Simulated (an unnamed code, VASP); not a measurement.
**SnPHO3 in two plane-wave programs**

One calculation is typed for both programs; each brings its own data sets. How far apart do they land? The cell is taken from a series of runs on this material, whose earlier steps may have relaxed, scaled, displaced or heated it; both programs get it as it stands.

Calculated with the unnamed code; plane waves, with VASP 6.6.1 beside it; PBE.

**1. The starting structure**

It takes space group Cc (No. 9, monoclinic). The conventional cell has a = 7.076 Å, b = 12.347 Å, c = 4.665 Å, α = 90.00°, β = 121.06°, γ = 90.00°. Sn has 3 O at 2.17 to 2.24 Å nearest. H has 1 P at 1.41 Å nearest. Nearest to P lie 1 H at 1.41 Å and 3 O at 1.54 to 1.55 Å. Nearest to O lie 1 P at 1.54 Å and 1 Sn at 2.24 Å. O has 1 P at 1.54 Å and 1 Sn at 2.17 Å nearest. Nearest to O lie 1 P at 1.55 Å and 1 Sn at 2.19 Å. Farther neighbours and most contacts between anions are not listed.

**2. VASP: G0W0 gap, PBE**

Quasiparticle shifts depend on high empty states and on the cores, so they are the hardest test of two PAW sets.

Lines of VASP's logs that name or quote its potential files are left out.

The run reads the wave functions of an earlier VASP run, which isn't shown here.

The input, INCAR:

```
SYSTEM = SnPHO3
PREC = Accurate
ENCUT = 440
ISMEAR = 0
SIGMA = 0.01
LREAL = .FALSE.
GGA = PE
NBANDS = 697
ALGO = EVGW0
NELMGW = 1
ENCUTGW = 140
NOMEGA = 64
PRECFOCK = Fast
NBANDSGW = 46
LWAVE = .FALSE.
LCHARG = .FALSE.
```

The input, POSCAR:

```
SnPHO3
1.0
    3.5378500000     -6.1734000000      0.0000000000
    3.5378500000      6.1734000000      0.0000000000
   -2.4064519505      0.0000000000      3.9960340443
Sn H P O
2 2 2 6
Direct
    0.0357104790      0.7589849413      0.9440124776
    0.7589849413      0.0357104790      0.4440124776
    0.4120496718      0.3005916102      0.8945607786
    0.3005916102      0.4120496718      0.3945607786
    0.6385781184      0.3652320527      0.1084469588
    0.3652320527      0.6385781184      0.6084469588
    0.7622486478      0.6067831838      0.4200657007
    0.6067831838      0.7622486478      0.9200657007
    0.5658287099      0.1425607293      0.1731225721
    0.1425607293      0.5658287099      0.6731225721
    0.7928853685      0.3992664872      0.9166615122
    0.3992664872      0.7928853685      0.4166615122
```

The input, KPOINTS:

```
Automatic mesh
0
Gamma
2 2 4
0 0 0
```

Potentials, in the order of the species: Sn_d_GW, H_GW, P_GW and O_GW (PBE family, release 64).

Launch:

```console
> export OMP_NUM_THREADS=3
> mpirun -np 1 vasp_std
```

Numbers of over 12 decimals in the logs are rounded to 6 here.

What it wrote:

```text
[banner, memory and clock lines left out]
running    1 mpi-ranks, on    1 nodes
 distrk:  each k-point on    1 cores,    1 groups
 distr:  one band on    1 cores,    1 groups
 Offloading initialized ...    1 GPUs detected
 POSCAR found type information on POSCAR SnH P O
 POSCAR found :  4 types and      12 ions
|                                                                             |
|           W    W    AA    RRRRR   N    N  II  N    N   GGGG   !!!           |
|           W    W   A  A   R    R  NN   N  II  NN   N  G    G  !!!           |
|           W    W  A    A  R    R  N N  N  II  N N  N  G       !!!           |
|           W WW W  AAAAAA  RRRRR   N  N N  II  N  N N  G  GGG   !            |
|           WW  WW  A    A  R   R   N   NN  II  N   NN  G    G                |
|           W    W  A    A  R    R  N    N  II  N    N   GGGG   !!!           |
|                                                                             |
|     The default for ENCUTGWSOFT is different in this version of VASP.       |
|     please manually set ENCUTGWSOFT =140 in the INCAR file.                 |
|                                                                             |

 LDA part: xc-table for (Slater+PW92), standard interpolation
 found WAVECAR, reading the header
 POSCAR, INCAR and KPOINTS ok, starting setup
 FFT: planning ... GRIDC
 FFT: planning ... GRID_SOFT
 FFT: planning ... GRID
 reading WAVECAR
 the WAVECAR file was read successfully
 initial charge from wavefunction

 The Fermi energy was updated, please check that it is located mid-gap
 values below the HOMO (VB) or above the LUMO (CB) will cause erroneous energies
 E-fermi :   3.6415

 calculate exact exchange contribution
 the WAVEDER file was read successfully
energies w=
    0.000    0.000    0.986    0.000    1.969    0.000    2.948    0.000
    3.921    0.000    4.887    0.000    5.843    0.000    6.789    0.000
    7.723    0.000    8.646    0.000    9.556    0.000   10.455    0.000
   11.341    0.000   12.215    0.000   13.079    0.000   13.932    0.000
   14.776    0.000   15.613    0.000   16.442    0.000   17.266    0.000
   18.086    0.000   18.904    0.000   19.721    0.000   20.539    0.000
   21.359    0.000   22.184    0.000   23.016    0.000   23.856    0.000
   24.707    0.000   25.572    0.000   26.453    0.000   27.353    0.000
   28.275    0.000   29.222    0.000   30.199    0.000   31.209    0.000
   32.256    0.000   33.347    0.000   34.487    0.000   35.682    0.000
   36.941    0.000   38.270    0.000   39.682    0.000   41.187    0.000
   42.799    0.000   44.533    0.000   46.409    0.000   48.450    0.000
   50.683    0.000   53.142    0.000   55.867    0.000   58.910    0.000
   62.334    0.000   66.223    0.000   70.682    0.000   75.852    0.000
   81.921    0.000   89.151    0.000   97.909    0.000  108.737    0.000
  122.459    0.000  140.401    0.000  164.832    0.000  200.000    0.000
 responsefunction array rank=     674
 LDA part: xc-table for (Slater+PW92), standard interpolation

 allocating  64 responsefunctions rank=   674
 shmem allocating  64 responsefunctions rank=   674
 response function shared by NCSHMEM nodes    1
 Doing            64  frequencies on each core in blocks of            64
NQ=   1    0.0000    0.0000    0.0000,
|.........|.........|.........|.........|.........|.........|.........|.........
 performed       1378000 updates of chi_q(r,r)
 total number of BLAS operations       4789.11 Gflops
NQ=   2    0.5000    0.0000    0.0000,
|.........|.........|.........|.........|.........|.........|.........|.........
 performed       2948000 updates of chi_q(r,r)
 total number of BLAS operations      10497.84 Gflops
NQ=   3    0.5000    0.5000    0.0000,
|.........|.........|.........|.........|.........|.........|.........|.........
 performed       4326000 updates of chi_q(r,r)
 total number of BLAS operations      15185.75 Gflops
NQ=   4    0.0000    0.0000    0.2500,
|.........|.........|.........|.........|.........|.........|.........|.........
 performed       5896000 updates of chi_q(r,r)
 total number of BLAS operations      20659.79 Gflops
NQ=   5    0.5000    0.0000    0.2500,
|.........|.........|.........|.........|.........|.........|.........|.........
 performed       7723000 updates of chi_q(r,r)
 total number of BLAS operations      27027.66 Gflops
NQ=   6    0.5000    0.5000    0.2500,
|.........|.........|.........|.........|.........|.........|.........|.........
 performed       9293000 updates of chi_q(r,r)
 total number of BLAS operations      32501.70 Gflops
NQ=   7    0.0000    0.0000    0.5000,
|.........|.........|.........|.........|.........|.........|.........|.........
 performed      10671000 updates of chi_q(r,r)
 total number of BLAS operations      36990.45 Gflops
NQ=   8    0.5000    0.0000    0.5000,
|.........|.........|.........|.........|.........|.........|.........|.........
 performed      12241000 updates of chi_q(r,r)
 total number of BLAS operations      42267.24 Gflops
NQ=   9    0.5000    0.5000    0.5000,
|.........|.........|.........|.........|.........|.........|.........|.........
 performed      13619000 updates of chi_q(r,r)
 total number of BLAS operations      46955.15 Gflops
 resolving degeneracies of screened two electron integrals

 calculate QP shifts <psi_nk| G(iteration)W_0 |psi_nk>: iteration 1
 entering main loop
```

Hardware: 1 × NVIDIA H100 80GB HBM3 (shared with other runs) with 1 MPI rank × 3 threads of AMD EPYC 7R13 (Zen 3), shared host.

OUTCAR, selected parts (step 2):

```text
ion  position               nearest neighbor table
   1  0.036  0.759  0.944-  10 2.17  11 2.19   7 2.24
   2  0.759  0.036  0.444-   9 2.17  12 2.19   8 2.24
   3  0.412  0.301  0.895-   5 1.41
   4  0.301  0.412  0.395-   6 1.41
   5  0.639  0.365  0.108-   3 1.41   9 1.54   7 1.54  11 1.55
   6  0.365  0.639  0.608-   4 1.41  10 1.54   8 1.54  12 1.55
   7  0.762  0.607  0.420-   5 1.54   1 2.24
   8  0.607  0.762  0.920-   6 1.54   2 2.24
   9  0.566  0.143  0.173-   5 1.54   2 2.17
  10  0.143  0.566  0.673-   6 1.54   1 2.17
  11  0.793  0.399  0.917-   5 1.55   1 2.19
  12  0.399  0.793  0.417-   6 1.55   2 2.19

  LATTYP: Found a base centered monoclinic cell.
 ALAT       =     7.0757000000
 B/A-ratio  =     1.7449580960
 C/A-ratio  =     0.6592544038
 COS(beta)  =    -0.5158871898

 Subroutine GETGRP returns: Found  2 space group operations
 (whereof  1 operations were pure point group operations)

The static configuration has the point symmetry C_1 .
 The point group associated with its full space group is C_1h.

 Found      9 irreducible k-points:

   k-points           NKPTS =      9   k-points in BZ     NKDIM =     16   number of bands    NBANDS=    697

   dimension x,y,z NGX =    50 NGY =   50 NGZ =   32
   dimension x,y,z NGXF=   100 NGYF=  100 NGZF=   64

   ENCUT  =  440.0 eV  32.34 Ry    5.69 a.u.  12.17 12.17  7.98*2*pi/ulx,y,z

   NELECT =      76.0000    total number of electrons

  energy-cutoff  :      440.00
  volume of cell :      174.55
      direct lattice vectors                 reciprocal lattice vectors
     3.537850000 -6.173400000  0.000000000     0.141328773 -0.080992646  0.085109611
     3.537850000  6.173400000  0.000000000     0.141328773  0.080992646  0.085109611
    -2.406451951  0.000000000  3.996034044    -0.000000000  0.000000000  0.250248118

 k-points in reciprocal lattice and weights: Automatic mesh
   0.00000000  0.00000000  0.00000000       0.063
   0.50000000  0.00000000  0.00000000       0.125
   0.50000000  0.50000000  0.00000000       0.063
   0.00000000  0.00000000  0.25000000       0.125
   0.50000000  0.00000000  0.25000000       0.250
   0.50000000  0.50000000  0.25000000       0.125
   0.00000000  0.00000000  0.50000000       0.063
   0.50000000  0.00000000  0.50000000       0.125
   0.50000000  0.50000000  0.50000000       0.063

 E-fermi :   3.6415

 QP shifts <psi_nk| G(iteration)W_0 |psi_nk>: iteration 1
 for sc-GW calculations column KS-energies equals QP-energies in previous step
 and V_xc(KS)=  KS-energies - (<T + V_ion + V_H > + <T+V_H+V_ion>^1  + <V_x>^1)
 k-point   1 :       0.0000    0.0000    0.0000
  band No.  KS-energies  QP-energies   sigma(KS)   V_xc(KS)     V^pw_x(r,r')   Z            occupation Imag(sigma)
    ...
     35       0.1052      -1.0517     -19.7445     -18.2105     -23.5318       0.7542       2.0000       0.1508
     36       0.1941      -0.9043     -20.2188     -18.7429     -24.4540       0.7443       2.0000       0.1650
     37       1.0264      -0.1257     -17.7860     -16.2960     -20.3240       0.7732       2.0000       0.1140
     38       1.8530       0.8151     -16.6253     -15.3052     -18.2439       0.7862       2.0000       0.0846
     39       5.6039       6.3088      -9.3518     -10.2194      -5.9335       0.8124       0.0000      -0.1160
     40       6.8777       7.7661     -10.9676     -12.0832      -7.4785       0.7963       0.0000      -0.1310
     41       6.9349       7.6876      -8.9281      -9.8622      -5.1999       0.8058       0.0000      -0.1361
     42       7.1479       8.0198     -10.4744     -11.5697      -6.8677       0.7960       0.0000      -0.1375
    ...

 k-point   2 :       0.5000    0.0000    0.0000
  band No.  KS-energies  QP-energies   sigma(KS)   V_xc(KS)     V^pw_x(r,r')   Z            occupation Imag(sigma)
    ...
     35       0.0555      -1.1178     -19.8467     -18.2826     -23.8375       0.7502       2.0000       0.1588
     36       0.2158      -0.8705     -20.3825     -18.9227     -24.6368       0.7441       2.0000       0.1653
     37       0.9543      -0.1718     -16.5537     -15.1055     -18.7727       0.7776       2.0000       0.1079
     38       1.6018       0.5210     -16.6898     -15.3132     -18.4831       0.7851       2.0000       0.0906
     39       6.1743       6.9555     -10.1275     -11.0977      -6.5910       0.8052       0.0000      -0.1221
     40       6.4265       7.1895      -9.9865     -10.9339      -6.4262       0.8052       0.0000      -0.1261
     41       6.8221       7.6605     -10.0164     -11.0662      -6.4141       0.7986       0.0000      -0.1352
     42       7.4160       8.2917      -9.9839     -11.0773      -6.1950       0.8008       0.0000      -0.1404
    ...

 k-point   3 :       0.5000    0.5000    0.0000
  band No.  KS-energies  QP-energies   sigma(KS)   V_xc(KS)     V^pw_x(r,r')   Z            occupation Imag(sigma)
    ...
     35       0.1576      -0.9365     -20.2789     -18.8140     -24.3861       0.7469       2.0000       0.1602
     36       0.1777      -0.9126     -20.3390     -18.8715     -24.6287       0.7429       2.0000       0.1675
     37       1.1272      -0.0014     -16.1025     -14.6625     -17.9893       0.7838       2.0000       0.0983
     38       1.1348      -0.0630     -16.3061     -14.7818     -18.1333       0.7858       2.0000       0.0973
     39       5.9759       6.7025      -9.1069     -10.0071      -5.5839       0.8072       0.0000      -0.1225
     40       6.3392       7.1401     -10.3734     -11.3666      -6.9596       0.8063       0.0000      -0.1193
     41       6.8482       7.6948     -10.7351     -11.7945      -7.1597       0.7992       0.0000      -0.1305
     42       7.0518       7.9271     -10.5758     -11.6684      -6.9303       0.8011       0.0000      -0.1301
    ...

 k-point   4 :       0.0000    0.0000    0.2500
  band No.  KS-energies  QP-energies   sigma(KS)   V_xc(KS)     V^pw_x(r,r')   Z            occupation Imag(sigma)
    ...
     35       0.0729      -1.0809     -19.7156     -18.1760     -23.6489       0.7494       2.0000       0.1593
     36       0.4461      -0.6356     -19.8222     -18.3806     -23.7577       0.7503       2.0000       0.1543
     37       0.8490      -0.3020     -17.5062     -16.0130     -20.0712       0.7708       2.0000       0.1177
     38       1.5670       0.4937     -16.6748     -15.3060     -18.4689       0.7841       2.0000       0.0916
     39       5.6096       6.3229      -9.6454     -10.5274      -6.2185       0.8088       0.0000      -0.1172
     40       6.2681       6.9599      -9.4555     -10.3179      -6.0893       0.8021       0.0000      -0.1264
     41       6.9183       7.7835     -10.2626     -11.3437      -6.6570       0.8003       0.0000      -0.1319
     42       7.5255       8.4539     -10.7020     -11.8644      -7.0955       0.7987       0.0000      -0.1342
    ...

[... 4 further parts left out ...]
```

(Continued in part 2 of 2.)

[Lines on the potential files, build, host, timing and source positions are cut from VASP's logs without a mark.]

[Logs are printed without paths, hosts, clocks, repeated set-up lines and the standing remarks that a program may print on its own settings, such as how far it seeks lower states.]

[Hosts, paths, dates, database ids (printed as entryN), source tags and the programs' standing remarks are cut or masked in the printed files.]

[VASP runs that did not converge can be left out without a line of their own.]
